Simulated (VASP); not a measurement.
# Cu3Au (Auricupride): how cutoff and mesh change the relaxed cell, part 2 of 2

How far does the relaxed cell of Cu3Au (Auricupride) depend on cutoff and k mesh? The starting structure is a measured crystal structure from the Crystallography Open Database. The first relaxation on each setting starts from this cell expanded by 3 % in volume.

VASP 6.6.1.

Results so far: reference 12.79 Å³ an atom; a cutoff of 300 eV 12.66 Å³ an atom; a 5×5×5 mesh 12.77 Å³ an atom.

### 5. Relaxation with a cutoff of 600 eV

Level of this step: PBEsol; plane waves and PAW (Au, Cu) (VASP).

Against step 2 the input has ENCUT = 600. This run starts from the cell of an earlier relaxation, which isn't shown; the restart sets up the plane waves anew.

INCAR reads:

```
SYSTEM = Cu3Au
PREC = Accurate
ENCUT = 600
EDIFF = 1E-06
NELM = 100
ISMEAR = 1
SIGMA = 0.15
LREAL = .FALSE.
ALGO = Normal
GGA = PS
NBANDS = 28
LASPH = .TRUE.
LORBIT = 11
LWAVE = .FALSE.
LCHARG = .FALSE.
KPAR = 8
IBRION = 2
NSW = 50
ISIF = 3
EDIFFG = -0.006
```

POSCAR reads:

```
Cu3Au
1.0
    3.7148365706      0.0000000000      0.0000000000
    0.0000000000      3.7148365706      0.0000000000
    0.0000000000      0.0000000000      3.7148365706
Au Cu
1 3
Direct
    0.0000000000      0.0000000000      0.0000000000
    0.5000000000      0.5000000000      0.0000000000
    0.5000000000      0.0000000000      0.5000000000
    0.0000000000      0.5000000000      0.5000000000
```

KPOINTS reads:

```
Automatic mesh
0
Gamma
10 10 10
0 0 0
```

The projector-augmented-wave data sets are Au and Cu (PBE family, release 64).

The run is started by

```sh
$ mpirun -np 8 vasp_std
```

The log of the run:

```text
[... set-up lines as in an earlier step ...]
 entering main loop
       N       E                     dE             d eps       ncg     rms          rms(c)
DAV:   1     0.376007786058E+03    0.37601E+03   -0.22354E+04  3256   0.286E+03
DAV:   2     0.168615150169E+02   -0.35915E+03   -0.34339E+03  3156   0.453E+02
DAV:   3    -0.192535838563E+02   -0.36115E+02   -0.34156E+02  3468   0.183E+02
DAV:   4    -0.203048669476E+02   -0.10513E+01   -0.10475E+01  4088   0.379E+01
[...]
DAV:  13    -0.170445800488E+02    0.38766E-04   -0.13276E-04  4892   0.148E-01    0.783E-03
DAV:  14    -0.170445803138E+02   -0.26501E-06   -0.15307E-05  3760   0.489E-02    0.802E-03
DAV:  15    -0.170445802820E+02    0.31739E-07   -0.23346E-07  1852   0.650E-03
   1 F= -.17044580E+02 E0= -.17043309E+02  d E =-.170446E+02
[...]
reached required accuracy - stopping structural energy minimisation
```

It took 7.4 s on 8 MPI ranks of Intel Xeon 6975P-C (Granite Rapids), shared host; peak memory 1.9 GiB; 56 s of CPU time.

From OUTCAR (step 5):

```text
  Total        0.0224445      0.0224445      0.0224445     -0.0000000     -0.0000000     -0.0000000
  in kB        0.7014565      0.7014565      0.7014565     -0.0000000     -0.0000000     -0.0000000
  external PRESSURE =       0.7014565 kB  Pullay stress =       0.0000000 kB

 POSITION                                       TOTAL-FORCE (eV/Angst)
 -----------------------------------------------------------------------------------
      0.00000      0.00000      0.00000         0.000000      0.000000      0.000000
      1.85742      1.85742      0.00000         0.000000      0.000000      0.000000
      1.85742      0.00000      1.85742         0.000000      0.000000      0.000000
      0.00000      1.85742      1.85742         0.000000      0.000000      0.000000
 -----------------------------------------------------------------------------------
    total drift:                                0.000000      0.000000     -0.000000

  FREE ENERGIE OF THE ION-ELECTRON SYSTEM (eV)
  ---------------------------------------------------
  free  energy   TOTEN  =       -17.0445802820 eV

  energy  without entropy=      -17.0407667686  energy(sigma->0) =      -17.04330911

[... 2 parts as in an earlier step ...]

[... 2 further parts left out ...]
[key lines of the parts left out:]
E-fermi :   8.4221
```

With a cutoff of 600 eV the cell ends at 12.816 Å³ an atom, +0.23 % from the reference.

### 6. Relaxation with a 14×14×14 mesh

Against step 2 the input has a 14×14×14 mesh. This run starts from the cell of an earlier relaxation, which isn't shown; the restart sets up the plane waves anew.

INCAR, as its differences from that of step 5:

```diff
@@ -2,3 +2,3 @@
 PREC = Accurate
-ENCUT = 600
+ENCUT = 450
 EDIFF = 1E-06
```

POSCAR reads:

```
Cu3Au
1.0
    3.7132561277      0.0000000000      0.0000000000
    0.0000000000      3.7132561277      0.0000000000
    0.0000000000      0.0000000000      3.7132561277
Au Cu
1 3
Direct
    0.0000000000      0.0000000000      0.0000000000
    0.5000000000      0.5000000000      0.0000000000
    0.5000000000      0.0000000000      0.5000000000
    0.0000000000      0.5000000000      0.5000000000
```

KPOINTS reads:

```
Automatic mesh
0
Gamma
14 14 14
0 0 0
```

The run is started by

```sh
$ mpirun -np 8 vasp_std
```

The log of the run:

```text
[... set-up lines as in an earlier step ...]
 entering main loop
       N       E                     dE             d eps       ncg     rms          rms(c)
DAV:   1     0.342649137652E+03    0.34265E+03   -0.18390E+04  7000   0.229E+03
DAV:   2     0.106540679028E+02   -0.33200E+03   -0.31784E+03  6788   0.406E+02
DAV:   3    -0.195079546941E+02   -0.30162E+02   -0.28489E+02  7504   0.161E+02
DAV:   4    -0.203035916182E+02   -0.79564E+00   -0.79316E+00  8976   0.315E+01
[...]
DAV:  13    -0.170451242016E+02    0.40864E-04   -0.13846E-04 10424   0.144E-01    0.110E-02
DAV:  14    -0.170451243639E+02   -0.16234E-06   -0.16403E-05  8056   0.509E-02    0.102E-02
DAV:  15    -0.170451243519E+02    0.12004E-07   -0.21698E-07  3848   0.823E-03
   1 F= -.17045124E+02 E0= -.17045323E+02  d E =-.170451E+02
[...]
reached required accuracy - stopping structural energy minimisation
```

Run time: 9.8 s. Hardware: 8 MPI ranks; peak memory 2 GiB.

OUTCAR, selected parts (step 6):

```text
  Total       -0.0226586     -0.0226586     -0.0226586     -0.0000000     -0.0000000      0.0000000
  in kB       -0.7090527     -0.7090527     -0.7090527     -0.0000000     -0.0000000      0.0000000
  external PRESSURE =      -0.7090527 kB  Pullay stress =       0.0000000 kB

 POSITION                                       TOTAL-FORCE (eV/Angst)
 -----------------------------------------------------------------------------------
      0.00000      0.00000      0.00000         0.000000      0.000000      0.000000
      1.85663      1.85663      0.00000         0.000000      0.000000      0.000000
      1.85663      0.00000      1.85663         0.000000      0.000000      0.000000
      0.00000      1.85663      1.85663         0.000000      0.000000      0.000000
 -----------------------------------------------------------------------------------
    total drift:                                0.000000      0.000000      0.000000

  FREE ENERGIE OF THE ION-ELECTRON SYSTEM (eV)
  ---------------------------------------------------
  free  energy   TOTEN  =       -17.0451243519 eV

  energy  without entropy=      -17.0457191422  energy(sigma->0) =      -17.04532262

[... 1 part as in an earlier step ...]

[... 3 further parts left out ...]
[key lines of the parts left out:]
E-fermi :   8.5047
```

With a 14×14×14 mesh the cell ends at 12.800 Å³ an atom, +0.10 % from the reference.

### 7. Comparison

```
               run  volume (Å³/atom)  change (%)  pressure left (GPa)  core minutes
         reference            12.787           -                -0.06          2.64
a cutoff of 300 eV             12.66       -0.99                 0.01           2.4
      a 5×5×5 mesh            12.775        -0.1                -0.04          1.47
a cutoff of 600 eV            12.816        0.23                 0.07          3.39
   a 14×14×14 mesh              12.8         0.1                -0.07          4.51
```

Core minutes are wall time times ranks, summed over the relaxations behind a row (those for a bulk modulus apart), on shared hosts.

### 8. Summary of results

- volume of the reference: 12.79 Å³/atom
- volume against the reference, a cutoff of 300 eV: -0.99 %
- volume against the reference, a 5×5×5 mesh: -0.10 %
- volume against the reference, a cutoff of 600 eV: +0.23 %
- volume against the reference, a 14×14×14 mesh: +0.10 %

In words: The volume moves most with a cutoff of 300 eV: -0.99 % against the reference (450 eV, 10×10×10 mesh). On finer settings it changes by +0.23 % with a cutoff of 600 eV and +0.10 % with a 14×14×14 mesh. The relaxations stop with up to 0.07 GPa left, which at a bulk modulus of 50 GPa, to name a scale, is 0.14 % of the volume. That understates it: a restart alone still moved the volume by up to 0.6 %. A cell that shrinks at the lower cutoff is the usual mark of Pulay stress, the error that a plane-wave basis makes when it is kept while the volume changes. Further runs on this material are not shown.

[Lines on the potential files, build, host, timing and source positions are cut from VASP's logs without a mark.]

[Logs are printed without paths, hosts, clocks, repeated set-up lines and the standing remarks that a program may print on its own settings, such as how far it seeks lower states.]

[Hosts, paths, dates, database ids (printed as entryN), source tags and the programs' standing remarks are cut or masked in the printed files.]
